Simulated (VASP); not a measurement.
# HfRh3 (Pm-3m) in VASP: notebook

Runs on HfRh3. Level: PBEsol. Tasks: single point.

Everything below comes from runs of VASP 6.6.1. Logs are shortened: lines on timing, memory, paths and dates and some standing lists are left out, and cuts for length are marked.

**1. The cell of the first run**

Symmetry: Pm-3m, No. 221, cubic system. Conventional cell: a = 3.831 Å, b = 3.831 Å, c = 3.831 Å, α = 90.00°, β = 90.00°, γ = 90.00°. Within 3.6 Å of Hf (site symmetry m-3m) lie 12 Rh at 2.71 Å. Rh (site symmetry 4/mmm) has 4 Hf at 2.71 Å and 8 Rh at 2.71 Å within 3.6 Å.

**2. Single point, PBEsol**

INCAR reads:

```
  PREC = Accurate
  ENCUT = 520
  EDIFF = 1E-6
  ISMEAR = 1
  SIGMA = 0.1
  LREAL = F
  LASPH = T
  NELM = 100
  ALGO = Normal
  ISIF = 2
  LWAVE = F
  LCHARG = F
  GGA = PS
  NBANDS = 36
```

KPOINTS reads:

```
regular mesh
0
Gamma
  6 6 6
```

POSCAR reads:

```
HfRh3
1.0
    3.8311612712      0.0000000000      0.0000000000
    0.0000000000      3.8311612712      0.0000000000
    0.0000000000      0.0000000000      3.8311612712
Hf Rh
1 3
Direct
    0.0000000000      0.0000000000      0.0000000000
    0.0000000000      0.5000000000      0.5000000000
    0.5000000000      0.0000000000      0.5000000000
    0.5000000000      0.5000000000      0.0000000000
```

Potentials or basis: VASP PAW PBE potentials, release 64 (Hf_pv, Rh_pv).

The run is started by

```sh
$ cat potpaw_PBE.64/Hf_pv/POTCAR potpaw_PBE.64/Rh_pv/POTCAR > POTCAR
$ mpirun -np 1 vasp_std > vasp.out
```

OUTCAR:

```text
PREC = Accurate
   ENCUT = 520
   EDIFF = 1E-6
   ISMEAR = 1
   LREAL = F
   LASPH = T
   NELM = 100
   ISIF = 2
   GGA = PS

 ion  position               nearest neighbor table
   1  0.000  0.000  0.000-   2 2.71   3 2.71   4 2.71   2 2.71   3 2.71   2 2.71   4 2.71   2 2.71
                             3 2.71   4 2.71   3 2.71   4 2.71
   2  0.000  0.500  0.500-   1 2.71   3 2.71   4 2.71   1 2.71   4 2.71   1 2.71   3 2.71   1 2.71
                             3 2.71   4 2.71   4 2.71   3 2.71
   3  0.500  0.000  0.500-   1 2.71   2 2.71   4 2.71   1 2.71   4 2.71   2 2.71   4 2.71   4 2.71
                             1 2.71   2 2.71   1 2.71   2 2.71
   4  0.500  0.500  0.000-   1 2.71   2 2.71   3 2.71   2 2.71   3 2.71   1 2.71   3 2.71   3 2.71
                             1 2.71   2 2.71   2 2.71   1 2.71

  LATTYP: Found a simple cubic cell.
 ALAT       =     3.8311612712

  Lattice vectors:

 A1 = (   3.8311612712,   0.0000000000,   0.0000000000)
 A2 = (   0.0000000000,   3.8311612712,   0.0000000000)
 A3 = (   0.0000000000,   0.0000000000,   3.8311612712)

Analysis of symmetry for initial positions (statically):
=====================================================================
 Subroutine PRICEL returns:
 Original cell was already a primitive cell.

 Routine SETGRP: Setting up the symmetry group for a
 simple cubic supercell.

 Subroutine GETGRP returns: Found 48 space group operations
 (whereof 48 operations were pure point group operations)
 out of a pool of 48 trial point group operations.

The static configuration has the point symmetry O_h .

Analysis of symmetry for dynamics (positions and initial velocities):
=====================================================================
 Subroutine PRICEL returns:
 Original cell was already a primitive cell.

 Routine SETGRP: Setting up the symmetry group for a
 simple cubic supercell.

 Subroutine GETGRP returns: Found 48 space group operations
 (whereof 48 operations were pure point group operations)
 out of a pool of 48 trial point group operations.

The dynamic configuration has the point symmetry O_h .

 Subroutine INISYM returns: Found 48 space group operations
 (whereof 48 operations are pure point group operations),
 and found     1 'primitive' translations

----------------------------------------------------------------------------------------

                                     Primitive cell

  volume of cell :      56.2330

  direct lattice vectors                    reciprocal lattice vectors
     3.831161271  0.000000000  0.000000000     0.261017464  0.000000000  0.000000000
     0.000000000  3.831161271  0.000000000     0.000000000  0.261017464  0.000000000
     0.000000000  0.000000000  3.831161271     0.000000000  0.000000000  0.261017464

  length of vectors
     3.831161271  3.831161271  3.831161271     0.261017464  0.261017464  0.261017464

  position of ions in fractional coordinates (direct lattice)
     0.000000000  0.000000000  0.000000000
     0.000000000  0.500000000  0.500000000
     0.500000000  0.000000000  0.500000000
     0.500000000  0.500000000  0.000000000

  ion indices of the primitive-cell ions
   primitive index   ion index
                 1           1
                 2           2
                 3           3
                 4           4

----------------------------------------------------------------------------------------

 KPOINTS: regular mesh

Automatic generation of k-mesh.
 Grid dimensions read from file:
 generate k-points for:    6    6    6

 Generating k-lattice:

  Cartesian coordinates                     Fractional coordinates (reciprocal lattice)
     0.043502911  0.000000000  0.000000000     0.166666667  0.000000000  0.000000000
     0.000000000  0.043502911  0.000000000     0.000000000  0.166666667  0.000000000
     0.000000000  0.000000000  0.043502911     0.000000000  0.000000000  0.166666667

  Length of vectors
     0.043502911  0.043502911  0.043502911

  Shift w.r.t. Gamma in fractional coordinates (k-lattice)
     0.000000000  0.000000000  0.000000000

 Subroutine IBZKPT returns following result:
 ===========================================

 Found     20 irreducible k-points:

 Following reciprocal coordinates:
            Coordinates               Weight
  0.000000  0.000000  0.000000      1.000000
  0.166667  0.000000  0.000000      6.000000
  0.333333  0.000000  0.000000      6.000000
  0.500000  0.000000  0.000000      3.000000
  0.166667  0.166667  0.000000     12.000000
  0.333333  0.166667  0.000000     24.000000
[... 12 lines left out ...]
  0.500000  0.500000  0.333333      6.000000
  0.500000  0.500000  0.500000      1.000000
   k-points           NKPTS =     20   k-points in BZ     NKDIM =     20   number of bands    NBANDS=     36
   number of dos      NEDOS =    301   number of ions     NIONS =      4
   total plane-waves  NPLWV =  21952
   dimension x,y,z NGX =    28 NGY =   28 NGZ =   28
   dimension x,y,z NGXF=    56 NGYF=   56 NGZF=   56
   ions per type =               1   3
   NGX,Y,Z   is equivalent  to a cutoff of  12.15, 12.15, 12.15 a.u.
   NGXF,Y,Z  is equivalent  to a cutoff of  24.30, 24.30, 24.30 a.u.
 SYSTEM =  unknown system
   PREC   = accura    normal or accurate (medium, high low for compatibility)
   ISTART =      0    job   : 0-new  1-cont  2-samecut
   ICHARG =      2    charge: 1-file 2-atom 10-const
   ISPIN  =      1    spin polarized calculation?
   LNONCOLLINEAR =      F non collinear calculations
   LSORBIT =      F    spin-orbit coupling
   LASPH  =      T    aspherical Exc in radial PAW
   ENCUT  =  520.0 eV  38.22 Ry    6.18 a.u.   7.12  7.12  7.12*2*pi/ulx,y,z
   NELM   =    100;   NELMIN=  2; NELMDL= -5     # of ELM steps
   EDIFF  = 0.1E-05   stopping-criterion for ELM
   LREAL  =      F    real-space projection
   EDIFFG = 0.1E-04   stopping-criterion for IOM
   NSW    =      0    number of steps for IOM
   IBRION =     -1    ionic relax: 0-MD 1-quasi-New 2-CG
   NFREE  =      0    steps in history (QN), initial steepest desc. (CG)
   ISIF   =      2    stress and relaxation
   ISYM   =      2    0-nonsym 1-usesym 2-fastsym
   POTIM  = 0.5000    time-step for ionic-motion
   TEBEG  =    0.0;   TEEND  =   0.0 temperature during run
   PSTRESS=    0.0 pullay stress
   NELECT =      55.0000    total number of electrons
   NUPDOWN=      -1.0000    fix difference up-down
   EMIN   =  10.00;   EMAX   =-10.00  energy-range for DOS
   EFERMI =   0.00;   METHOD = LEGACY
   ISMEAR =     1;   SIGMA  =   0.10  broadening in eV -4-tet -1-fermi 0-gaus
   EFERMI_NEDOS =   21; number of points for ismear=-14 and -15
   IALGO  =     38    algorithm
   IMIX   =      4    mixing-type and parameters
     AMIX     =   0.40;   BMIX     =  1.00
     AMIX_MAG =   1.60;   BMIX_MAG =  1.00
  volume/ion in A,a.u.               =      14.06        94.87
  Fermi-wavevector in a.u.,A,eV,Ry     =   1.625045  3.070889 35.929858  2.640770
  Thomas-Fermi vector in A             =   2.718232
   LORBIT       =      0    0 simple, 1 ext, 2 COOP (PROOUT), +10 PAW based schemes
   GGA     = PS    functional components
   LHFCALC =     F    Hartree Fock is set to
   AEXX    =    0.0000 exact exchange contribution
   IVDW    =     0    specifies the selected vdW correction
   LEPSILON=     F    determine dielectric tensor
   LRPA    =     F    only Hartree local field effects (RPA)
 non-spin polarized calculation
 Methfessel and Paxton  Order N= 1 SIGMA  =   0.10
  energy-cutoff  :      520.00
  volume of cell :       56.23
 maximum number of plane-waves:      1532
   NGX = 15   NGY = 15   NGZ = 15

 number of electron      55.0000039 magnetization

 Free energy of the ion-electron system (eV)
  ---------------------------------------------------
  ext. energy  EPLUGINS =         0.00000000
  ---------------------------------------------------
  free energy    TOTEN  =       -37.82320665 eV

  energy without entropy =      -37.81880846  energy(sigma->0) =      -37.82174059

 E-fermi :  10.4865     XC(G=0): -13.9818

 val. band max:       10.4822451344   @ k =   0.3333   0.0000   0.0000
 cond. band min:      10.4878466158   @ k =   0.3333   0.1667   0.1667
 fundamental gap:      0.0056014814
 Fermi energy:        10.4865229832

 k-point     1 :       0.0000    0.0000    0.0000
  band No.  band energies     occupation
      1     -35.9630      2.00000
      2     -35.9630      2.00000
      3     -35.9630      2.00000
      4     -35.6938      2.00000
      5     -35.6938      2.00000
      6     -35.6938      2.00000
[... 28 lines left out ...]
     35      16.9926      0.00000
     36      16.9926      0.00000

 k-point     2 :       0.1667    0.0000    0.0000
  band No.  band energies     occupation
      1     -35.9447      2.00000
      2     -35.9447      2.00000
      3     -35.9335      2.00000
      4     -35.6997      2.00000
      5     -35.6997      2.00000
      6     -35.6958      2.00000
[... 28 lines left out ...]
     35      17.6584      0.00000
     36      17.6584      0.00000

 k-point     3 :       0.3333    0.0000    0.0000
  band No.  band energies     occupation
      1     -35.9001      2.00000
      2     -35.9001      2.00000
      3     -35.8539      2.00000
      4     -35.7190      2.00000
      5     -35.7190      2.00000
      6     -35.6998      2.00000
[... 28 lines left out ...]
     35      19.5331      0.00000
     36      19.5331      0.00000
[... 586 lines left out ...]
 k-point    19 :       0.5000    0.5000    0.3333
  band No.  band energies     occupation
      1     -36.0359      2.00000
      2     -35.9501      2.00000
      3     -35.9241      2.00000
      4     -35.9241      2.00000
      5     -35.5598      2.00000
      6     -35.5598      2.00000
[... 28 lines left out ...]
     35      15.6303      0.00000
     36      16.8441      0.00000

 k-point    20 :       0.5000    0.5000    0.5000
  band No.  band energies     occupation
      1     -36.0706      2.00000
      2     -35.9529      2.00000
      3     -35.9529      2.00000
      4     -35.9529      2.00000
      5     -35.5324      2.00000
      6     -35.5324      2.00000
[... 28 lines left out ...]
     35      16.1117      0.00000
     36      16.1117      0.00000

------------------------ aborting loop because EDIFF is reached ----------------------------------------

  FORCE on cell =-STRESS in cart. coord.  units (eV):
  Direction    XX          YY          ZZ          XY          YZ          ZX
  --------------------------------------------------------------------------------------
  -------------------------------------------------------------------------------------
  Total        4.3855060      4.3855060      4.3855060     -0.0000000     -0.0000000     -0.0000000
  in kB      124.9507855    124.9507855    124.9507855     -0.0000000     -0.0000000     -0.0000000
  external PRESSURE =     124.9507855 kB  Pullay stress =       0.0000000 kB

 VOLUME and BASIS-vectors are now :
 -----------------------------------------------------------------------------
  energy-cutoff  :      520.00
  volume of cell :       56.23
      direct lattice vectors                 reciprocal lattice vectors
     3.831161271  0.000000000  0.000000000     0.261017464  0.000000000  0.000000000
     0.000000000  3.831161271  0.000000000     0.000000000  0.261017464  0.000000000
     0.000000000  0.000000000  3.831161271     0.000000000  0.000000000  0.261017464

 POSITION                                       TOTAL-FORCE (eV/Angst)
 -----------------------------------------------------------------------------------
      0.00000      0.00000      0.00000         0.000000      0.000000      0.000000
      0.00000      1.91558      1.91558         0.000000      0.000000      0.000000
      1.91558      0.00000      1.91558         0.000000      0.000000      0.000000
      1.91558      1.91558      0.00000         0.000000      0.000000      0.000000
 -----------------------------------------------------------------------------------
    total drift:                                0.000000      0.000000      0.000000

  FREE ENERGIE OF THE ION-ELECTRON SYSTEM (eV)
  ---------------------------------------------------
  free  energy   TOTEN  =       -37.8232066534 eV

  energy  without entropy=      -37.8188084600  energy(sigma->0) =      -37.82174059
```

Wall time 30 s (1 thread of Intel Xeon Platinum 8488C (Sapphire Rapids), shared host); peak memory 0.17 GiB.

Results:

| Item | Value |
| --- | --- |
| Free energy | -37.8232 eV |
| Pressure | 12.5 GPa |
| Band gap on the k mesh | zero (an odd number of electrons rules out a gap without spin polarisation) |

Caveat: the cell stands under pressure; the PAW data sets were made with another functional, which shifts forces and pressure a little; spin-orbit coupling is left out, which moves the levels of the heavy elements.

**3. Single point, PBEsol**

This run uses another cell than the first one, of 14.36 Å³/atom.

INCAR reads:

```
ALGO = Normal ; EDIFF = 1E-7
ENCUT = 520 ; GGA = PS
ISIF = 2 ; ISMEAR = 1
LASPH = True ; LCHARG = False
LREAL = False ; LWAVE = False
NBANDS = 36 ; NELM = 100
PREC = Accurate ; SIGMA = 0.1
```

KPOINTS reads:

```
k-points
0
Gamma
  6 6 6
```

POSCAR reads:

```
HfRh3
1.0
    3.8581421691      0.0000000000      0.0000000000
    0.0000000000      3.8581421691      0.0000000000
    0.0000000000      0.0000000000      3.8581421691
Hf Rh
1 3
Direct
    0.0000000000      0.0000000000      0.0000000000
    0.0000000000      0.5000000000      0.5000000000
    0.5000000000      0.0000000000      0.5000000000
    0.5000000000      0.5000000000      0.0000000000
```

Potentials or basis: VASP PAW PBE potentials, release 64 (Hf_pv, Rh_pv).

The run is started by

```sh
$ cat potpaw_PBE.64/Hf_pv/POTCAR potpaw_PBE.64/Rh_pv/POTCAR > POTCAR
$ mpirun -np 1 vasp_std > vasp.out
```

Wall time 38 s (1 thread of Intel Xeon Platinum 8488C (Sapphire Rapids), shared host); peak memory 0.18 GiB.

Results (log left out):

```
Free energy            : -37.8937 eV
Pressure               : 6.4 GPa
Band gap on the k mesh : zero (an odd number of electrons rules out a gap without spin polarisation)
```

Levels at points of the mesh, in eV from the Fermi level:
| k point | band 23 | band 24 | band 25 | band 26 | band 27 | band 28 | band 29 | band 30 | band 31 | band 32 |
| --- | --- | --- | --- | --- | --- | --- | --- | --- | --- | --- |
| (0.00, 0.00, 0.00) | -0.24 | -0.24 | 0.71 | 1.22 | 1.22 | 1.22 | 3.83 | 3.83 | 3.83 | 4.44 |
| (0.50, 0.00, 0.00) | -1.60 | -1.25 | -1.16 | -1.16 | -1.07 | 0.02 | 1.22 | 2.03 | 2.03 | 3.29 |
| (0.50, 0.50, 0.00) | -2.71 | -1.70 | -1.53 | -1.52 | -1.52 | -0.94 | -0.78 | 2.83 | 2.83 | 3.36 |
| (0.50, 0.50, 0.50) | -1.74 | -1.74 | 0.79 | 0.79 | 0.79 | 0.82 | 1.52 | 1.52 | 1.52 | 3.77 |

Caveat: the cell stands under pressure; the PAW data sets were made with another functional, which shifts forces and pressure a little; spin-orbit coupling is left out, which moves the levels of the heavy elements.
